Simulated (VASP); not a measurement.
# C62N (a cell with a defect) in VASP: a series of runs

Runs on C62N (a cell with a defect). Level: PBE0. Tasks: single point.

Everything below comes from runs of VASP 6.6.1. Logs are shortened: lines on timing, memory, paths and dates and some standing lists are left out, and cuts for length are marked.

## 1. The cell of the first run

The cell holds a defect, 63 atoms: a = 7.143 Å, b = 7.143 Å, c = 7.143 Å, α = 90.00°, β = 90.00°, γ = 90.00°.

## 2. Single point, PBE0, collinear spin

POSCAR reads:

```
C62N
1.0
    7.1431635100      0.0000000000      0.0000000000
    0.0000000000      7.1431635100      0.0000000000
    0.0000000000      0.0000000000      7.1431635100
C N
62 1
Direct
   -0.0015381700     -0.0018078890      0.2503169010
   -0.0015421980      0.2494691880     -0.0009555760
    0.2497574250     -0.0018135200     -0.0009646570
    0.1252066090      0.1249338430      0.3694946350
    0.1252053050      0.3686428360      0.1257705910
    0.3689323290      0.1249219950      0.1257638890
    0.0004128450      0.0001334430      0.7497511340
    0.0022164150      0.2511608560      0.4982193070
    0.2514465970      0.0019404500      0.4982271960
    0.2507553890      0.2504811180      0.7494399830
    0.1250435520      0.1247706580      0.8741976130
    0.1275630870      0.3764264710      0.6236050860
    0.3766996550      0.1272974990      0.6236035330
    0.3751289850      0.3748497650      0.8756032910
    0.0022089370      0.4973647990      0.2520145340
    0.0004115310      0.7489057820      0.0009669960
    0.2514431530      0.4973640290      0.0027793010
    0.2507623440      0.7485946660      0.2513216300
    0.1275627870      0.6227567060      0.3772651110
    0.1250416410      0.8733475740      0.1256080950
    0.3766986770      0.6227507650      0.1281267030
    0.3751255670      0.8747678820      0.3757005630
   -0.0004492180      0.4993869550      0.7515115000
   -0.0004385940      0.7506554850      0.5002303190
    0.2422346260      0.5105230390      0.5113605070
    0.2511368250      0.7511935590      0.7520382760
    0.1254656180      0.6238473990      0.8766541580
    0.1254652860      0.8758229010      0.6246893890
    0.3737785610      0.6244167350      0.6252553490
    0.3751301730      0.8748621890      0.8757019430
    0.4976417230      0.0019407820      0.2520128770
    0.4976490810      0.2511690380      0.0027772190
    0.7491751060      0.0001289560      0.0009759380
    0.7488762100      0.2504881210      0.2513353200
    0.6230291230      0.1272912320      0.3772616600
    0.6230341360      0.3764195840      0.1281366670
    0.8736079170      0.1247599240      0.1256118600
    0.8750396140      0.3748585410      0.3757172920
    0.4996722980     -0.0007098340      0.7515040500
    0.5107952970      0.2419581240      0.5113634500
    0.7509321690     -0.0007150300      0.5002360680
    0.7514750620      0.2508627820      0.7520394890
    0.6241346190      0.1251921570      0.8766570580
    0.6246858030      0.3734989730      0.6252679020
    0.8760969220      0.1251791550      0.6246989420
    0.8751365190      0.3748509710      0.8757233220
    0.5107945680      0.5105147880      0.2428022760
    0.4996690050      0.7506610990      0.0001335210
    0.7509269070      0.4993940400      0.0001350100
    0.7514769700      0.7511997460      0.2517144110
    0.6246873700      0.6244137260      0.3743467250
    0.6241310150      0.8758145800      0.1260369450
    0.8761018370      0.6238461020      0.1260333650
    0.8751447390      0.8748771850      0.3756985910
    0.4998407940      0.4995753350      0.7502256780
    0.4998531970      0.7493848550      0.5004156500
    0.7496434850      0.4995799420      0.5004253860
    0.7499743500      0.7496975240      0.7505483790
    0.6249157220      0.6246455530      0.8755319660
    0.6249221100      0.8746853480      0.6254971650
    0.8749601990      0.6246447200      0.6254942470
    0.8749660550      0.8746916760      0.8755223620
    0.2374758850      0.2372027670      0.2380572350
```

INCAR.step1 reads:

```
ALGO = Normal ; EDIFF = 1E-5
ENCUT = 520 ; GGA = PE
ISIF = 2 ; ISMEAR = -1
ISPIN = 2 ; LASPH = True
LCHARG = False ; LORBIT = 11
LREAL = Auto ; LUSENCCL = False
LWAVE = True ; MAGMOM = 0 0 0 0 0 0 0 0.01 0.01 0.01 0 -0.01 -0.01 0 0.01 0 0.01 0.01 -0.01 0 -0.01 0 0.02 0.02 0.29 0.02 0 0 -0.01 0.01 0.01 0.01 0 0.01 -0.01 -0.01 0 0 0.02 0.29 0.02 0.02 0 -0.01 0 0.01 0.29 0.02 0.02 0.02 -0.01 0 0 0.01 0.01 0.01 0.01 0 0 0 0 0 0
NBANDS = 168 ; NELECT = 254.0
NELM = 150 ; NUPDOWN = 2.0
PREC = Accurate ; SIGMA = 0.01
```

INCAR.step2 reads:

```
AEXX = 0.25 ; ALGO = Normal
EDIFF = 1E-6 ; ENCUT = 520
GGA = PE ; ISIF = 2
ISMEAR = -1 ; ISPIN = 2
ISTART = 1 ; LASPH = True
LCHARG = False ; LHFCALC = True
LORBIT = 11 ; LREAL = Auto
LUSENCCL = False ; LWAVE = False
MAGMOM = 0 0 0 0 0 0 0 0.01 0.01 0.01 0 -0.01 -0.01 0 0.01 0 0.01 0.01 -0.01 0 -0.01 0 0.02 0.02 0.29 0.02 0 0 -0.01 0.01 0.01 0.01 0 0.01 -0.01 -0.01 0 0 0.02 0.29 0.02 0.02 0 -0.01 0 0.01 0.29 0.02 0.02 0.02 -0.01 0 0 0.01 0.01 0.01 0.01 0 0 0 0 0 0 ; NBANDS = 168
NELECT = 254.0 ; NELM = 150
NUPDOWN = 2.0 ; PREC = Accurate
PRECFOCK = Fast ; SIGMA = 0.01
```

KPOINTS reads:

```
k-points
0
Gamma
  1 1 1
```

Potentials or basis: VASP PAW PBE potentials, release 64 (C, N).

The run is started by

```console
cat potpaw_PBE.64/C/POTCAR potpaw_PBE.64/N/POTCAR > POTCAR
cp INCAR.step1 INCAR
mpirun -np 1 vasp_gam > vasp.out
cp INCAR.step2 INCAR
mpirun -np 1 vasp_gam > vasp.out
```

OUTCAR:

```text
AEXX = 0.25
   EDIFF = 1E-6
   ENCUT = 520
   GGA = PE
   ISIF = 2
   ISMEAR = -1
   ISPIN = 2
   ISTART = 1
   LASPH = True
   LHFCALC = True
   LORBIT = 11
   LREAL = Auto
   NELECT = 254.0
   NELM = 150
   NUPDOWN = 2.0
   PREC = Accurate
   PRECFOCK = Fast

 ion  position               nearest neighbor table
   1  0.998  0.998  0.250-  54 1.53   4 1.54  37 1.55  20 1.55
   2  0.998  0.249  0.999-  46 1.53   5 1.54  37 1.55  11 1.55
   3  0.250  0.998  0.999-  30 1.53   6 1.54  20 1.55  11 1.55
   4  0.125  0.125  0.369-  63 1.47   1 1.54   8 1.56   9 1.56
   5  0.125  0.369  0.126-  63 1.47   2 1.54  17 1.56  15 1.56
   6  0.369  0.125  0.126-  63 1.47   3 1.54  31 1.56  32 1.56
[... 43 lines left out ...]
  50  0.751  0.751  0.252-  54 1.53  51 1.55  52 1.56  53 1.56
  51  0.625  0.624  0.374-  47 1.49  57 1.55  56 1.55  50 1.55
  52  0.624  0.876  0.126-  33 1.54  48 1.55  50 1.56  31 1.56
  53  0.876  0.624  0.126-  16 1.54  49 1.55  50 1.56  15 1.56
  54  0.875  0.875  0.376-  50 1.53   1 1.53  41 1.54  24 1.54
  55  0.500  0.500  0.750-  14 1.55  59 1.55  29 1.55  44 1.55
  56  0.500  0.749  0.500-  22 1.55  60 1.55  51 1.55  29 1.55
  57  0.750  0.500  0.500-  38 1.55  61 1.55  51 1.55  44 1.55
  58  0.750  0.750  0.751-  62 1.55  60 1.55  61 1.55  59 1.55
  59  0.625  0.625  0.876-  58 1.55  55 1.55  48 1.55  49 1.55
  60  0.625  0.875  0.625-  58 1.55  56 1.55  39 1.55  41 1.55
  61  0.875  0.625  0.625-  58 1.55  57 1.55  23 1.55  24 1.55
  62  0.875  0.875  0.876-  58 1.55   7 1.55  16 1.55  33 1.55
  63  0.237  0.237  0.238-   4 1.47   5 1.47   6 1.47

  LATTYP: Found a simple cubic cell.
 ALAT       =     7.1431635100

  Lattice vectors:

 A1 = (   7.1431635100,   0.0000000000,   0.0000000000)
 A2 = (   0.0000000000,   7.1431635100,   0.0000000000)
 A3 = (   0.0000000000,   0.0000000000,   7.1431635100)

Analysis of symmetry for initial positions (statically):
=====================================================================
 Subroutine PRICEL returns:
 Original cell was already a primitive cell.

 Routine SETGRP: Setting up the symmetry group for a
 simple cubic supercell.

 Subroutine GETGRP returns: Found  1 space group operations
 (whereof  1 operations were pure point group operations)
 out of a pool of 48 trial point group operations.

The static configuration has the point symmetry C_1 .

Analysis of symmetry for dynamics (positions and initial velocities):
=====================================================================
 Subroutine PRICEL returns:
 Original cell was already a primitive cell.

 Routine SETGRP: Setting up the symmetry group for a
 simple cubic supercell.

 Subroutine GETGRP returns: Found  1 space group operations
 (whereof  1 operations were pure point group operations)
 out of a pool of 48 trial point group operations.

The dynamic configuration has the point symmetry C_1 .

Analysis of structural, dynamic, and magnetic symmetry:
=====================================================================
 Subroutine PRICEL returns:
 Original cell was already a primitive cell.

 Routine SETGRP: Setting up the symmetry group for a
 simple cubic supercell.

 Subroutine GETGRP returns: Found  1 space group operations
 (whereof  1 operations were pure point group operations)
 out of a pool of 48 trial point group operations.

The overall configuration has the point symmetry C_1 .

 Subroutine INISYM returns: Found  1 space group operations
 (whereof  1 operations are pure point group operations),
 and found     1 'primitive' translations
[... 202 lines left out ...]
   TEBEG  =    0.0;   TEEND  =   0.0 temperature during run
   PSTRESS=    0.0 pullay stress
   NELECT =     254.0000    total number of electrons
   NUPDOWN=       2.0000    fix difference up-down
   EMIN   =  10.00;   EMAX   =-10.00  energy-range for DOS
   EFERMI =   0.00;   METHOD = LEGACY
   ISMEAR =    -1;   SIGMA  =   0.01  broadening in eV -4-tet -1-fermi 0-gaus
   EFERMI_NEDOS =   21; number of points for ismear=-14 and -15
   IALGO  =     38    algorithm
   IMIX   =      1    mixing-type and parameters
     AMIX     =   0.40;   BMIX     =  1.00
     AMIX_MAG =   1.60;   BMIX_MAG =  1.00
  volume/ion in A,a.u.               =       5.79        39.04
  Fermi-wavevector in a.u.,A,eV,Ry     =   1.451428  2.742801 28.662619  2.106643
  Thomas-Fermi vector in A             =   2.568926
   LORBIT       =     11    0 simple, 1 ext, 2 COOP (PROOUT), +10 PAW based schemes
   GGA     = PE    functional components
   LHFCALC =     T    Hartree Fock is set to
   PRECFOCK=fast      Normal, Fast or Accurate (Low or Medium for compatibility)
   ENCUT4O =  -1.0   cutoff for four orbital integrals eV
   NKREDX  =     1    reduce k-point grid by
   NKREDY  =     1    reduce k-point grid by
   NKREDZ  =     1    reduce k-point grid by
   AEXX    =    0.2500 exact exchange contribution
   HFSCREEN=    0.0000 screening length (either q_TF or 0.3 A-1)
   HFSCREENC=   0.0000 screening length for correlation (either q_TF or 0.3 A-1)
   ENCUTFOCK=  -1.0 apply spherical cutoff to Coloumb kernel
   IVDW    =     0    specifies the selected vdW correction
   LEPSILON=     F    determine dielectric tensor
   LRPA    =     F    only Hartree local field effects (RPA)
 spin polarized calculation
  energy-cutoff  :      520.00
  volume of cell :      364.48
 maximum number of plane-waves:      4898
 NGX is ok and might be reduce to    54
  NGX = 28; NGY = 28; NGZ = 28

 number of electron     253.9999997 magnetization       1.9999999

 Free energy of the ion-electron system (eV)
  ---------------------------------------------------
  ext. energy  EPLUGINS =         0.00000000
  ---------------------------------------------------
  free energy    TOTEN  =      -677.96721235 eV

  energy without entropy =     -677.96721235  energy(sigma->0) =     -677.96721235

 E-fermi :   9.9482     XC(G=0): -10.3257

 val. band max:        9.9385746987   @ k =   0.0000   0.0000   0.0000
 cond. band min:      13.4685425696   @ k =   0.0000   0.0000   0.0000
 fundamental gap:      3.5299678709
 Fermi energy:        10.2112830853

 spin component 1

 k-point     1 :       0.0000    0.0000    0.0000
  band No.  band energies     occupation
      1     -15.2439      1.00000
      2     -13.5440      1.00000
      3     -12.7573      1.00000
      4     -12.7572      1.00000
      5     -12.6507      1.00000
      6     -12.6507      1.00000
[... 131 lines left out ...]
    138      15.4105      0.00000
    139      15.4106      0.00000
 Fermi energy:         9.9481648300

 spin component 2

 k-point     1 :       0.0000    0.0000    0.0000
  band No.  band energies     occupation
      1     -15.2150      1.00000
      2     -13.5276      1.00000
      3     -12.7349      1.00000
      4     -12.7348      1.00000
      5     -12.5960      1.00000
      6     -12.5959      1.00000
[... 131 lines left out ...]
    138      15.4559      0.00000
    139      15.4560      0.00000
 [bands above 139 left out]

------------------------ aborting loop because EDIFF is reached ----------------------------------------

  FORCE on cell =-STRESS in cart. coord.  units (eV):
  Direction    XX          YY          ZZ          XY          YZ          ZX
  --------------------------------------------------------------------------------------
  -------------------------------------------------------------------------------------
  Total       -2.2564663     -2.2819923     -2.2945295      3.7008954      3.7341253      3.7228433
  in kB       -9.9189946    -10.0312020    -10.0863135     16.2684292     16.4145015     16.3649080
  external PRESSURE =     -10.0121700 kB  Pullay stress =       0.0000000 kB

 VOLUME and BASIS-vectors are now :
 -----------------------------------------------------------------------------
  energy-cutoff  :      520.00
  volume of cell :      364.48
      direct lattice vectors                 reciprocal lattice vectors
     7.143163510  0.000000000  0.000000000     0.139993995  0.000000000  0.000000000
     0.000000000  7.143163510  0.000000000     0.000000000  0.139993995  0.000000000
     0.000000000  0.000000000  7.143163510     0.000000000  0.000000000  0.139993995

 POSITION                                       TOTAL-FORCE (eV/Angst)
 -----------------------------------------------------------------------------------
      7.13218      7.13025      1.78805         0.020427      0.021569     -0.009242
      7.13215      1.78200      7.13634         0.026098     -0.004806      0.017724
      1.78406      7.13021      7.13627        -0.008051      0.027019      0.019264
      0.89437      0.89242      2.63936         0.018718      0.018859     -0.028231
      0.89436      2.63328      0.89840         0.016675     -0.029168      0.024618
      2.63534      0.89234      0.89835        -0.030638      0.023579      0.022526
[... 55 lines left out ...]
      6.25003      6.24807      6.25400         0.013387      0.012263      0.013850
      1.69633      1.69438      1.70048        -0.152438     -0.157093     -0.156956
 -----------------------------------------------------------------------------------
    total drift:                               -0.018581      0.032569     -0.126968

  FREE ENERGIE OF THE ION-ELECTRON SYSTEM (eV)
  ---------------------------------------------------
  free  energy   TOTEN  =      -677.9672123501 eV

  energy  without entropy=     -677.9672123501  energy(sigma->0) =     -677.96721235

 total charge

# of ion       s       p       d       tot
------------------------------------------
    1        0.833   1.763   0.000   2.596
    2        0.833   1.763   0.000   2.596
    3        0.833   1.763   0.000   2.596
    4        0.823   1.714   0.000   2.538
    5        0.823   1.714   0.000   2.538
    6        0.823   1.714   0.000   2.538
[... 55 lines left out ...]
   62        0.827   1.746   0.000   2.573
   63        1.206   2.727   0.000   3.933
--------------------------------------------------
tot         52.648 111.180   0.000 163.827

 magnetization (x)

# of ion       s       p       d       tot
------------------------------------------
    1        0.000   0.003   0.000   0.004
    2        0.000   0.003   0.000   0.004
    3        0.000   0.003   0.000   0.004
    4       -0.000  -0.000   0.000  -0.000
    5       -0.000  -0.000   0.000  -0.000
    6       -0.000  -0.000   0.000  -0.000
[... 55 lines left out ...]
   62       -0.000   0.001   0.000   0.001
   63       -0.002   0.005   0.000   0.003
--------------------------------------------------
tot          0.138   1.161   0.000   1.299
```

Wall time 12 min (1 × NVIDIA H100 80GB with 1 thread of AMD EPYC 7R13 (Zen 3), shared host); peak memory 1.4 GiB.

Results:

| Property | Result |
| --- | --- |
| Free energy | -677.9672 eV |
| Largest force | 0.269 eV/Å |
| Net moment | 2.00 μB per cell |
| Site moments | C +0.00, -0.00, +0.01, -0.01, +0.03, +0.35, +0.02, -0.02 (each value once); N +0.00 μB |
| Valence electrons inside the program's atomic spheres | C 2.60, 2.54, 2.58, 2.57, 2.59 (each value once); N 3.93 |

Forces on the atoms (eV/Å):
```
C    0.020  0.022 -0.009
C    0.026 -0.005  0.018
C   -0.008  0.027  0.019
C    0.019  0.019 -0.028
C    0.017 -0.029  0.025
C   -0.031  0.024  0.023
C   -0.019 -0.014  0.001
C    0.014 -0.010 -0.014
C   -0.013  0.016 -0.014
C    0.005  0.006 -0.021
C   -0.015 -0.011  0.018
C   -0.089 -0.035  0.107
C   -0.032 -0.094  0.106
C    0.005  0.006  0.015
C    0.019 -0.010 -0.010
C   -0.013  0.000 -0.011
C   -0.013 -0.013  0.015
C    0.007 -0.028  0.013
C   -0.090  0.108 -0.035
C   -0.009  0.015 -0.014
C   -0.032  0.108 -0.086
C    0.008  0.015  0.001
C    0.015 -0.028 -0.035
C    0.013 -0.032 -0.026
C    0.045 -0.028 -0.019
C    0.000 -0.040 -0.042
C   -0.001  0.004  0.017
C    0.003  0.009  0.007
C    0.041  0.122  0.119
C    0.014  0.015  0.013
C   -0.009  0.015 -0.009
C   -0.015 -0.011  0.017
C    0.001 -0.011 -0.013
C   -0.031  0.007  0.010
C    0.109 -0.093 -0.032
C    0.106 -0.034 -0.089
C    0.021 -0.009 -0.012
C    0.016  0.004 -0.002
C   -0.031  0.013 -0.033
C   -0.025  0.046 -0.022
C   -0.031  0.013 -0.024
C   -0.040  0.000 -0.039
C   -0.001 -0.001  0.017
C    0.123  0.040  0.118
C    0.011  0.002  0.001
C    0.015  0.013  0.007
C   -0.021 -0.023  0.050
C   -0.028 -0.035  0.011
C   -0.031 -0.030  0.015
C   -0.040 -0.042 -0.002
C    0.115  0.121  0.042
C    0.006  0.016 -0.001
C    0.011  0.009  0.001
C    0.014  0.010  0.009
C    0.001  0.000 -0.040
C   -0.004 -0.037 -0.004
C   -0.031 -0.004 -0.003
C   -0.007 -0.004 -0.011
C    0.014  0.012  0.006
C    0.015  0.003  0.013
C    0.003  0.016  0.014
C    0.013  0.012  0.014
N   -0.152 -0.157 -0.157
```

Caveat: the k points lie up to 0.88 Å⁻¹ apart, too coarse for converged energies, forces and pressures; the cell carries a net charge on a neutralising background, which shifts energy and pressure; the cell is charged against a uniform background, so pressure and absolute levels hang on convention; the PAW data sets were made with another functional, which shifts forces and pressure a little; the total moment is fixed, so each spin has its own Fermi level and the state may be an excited one.

[end of part 1 of 2]
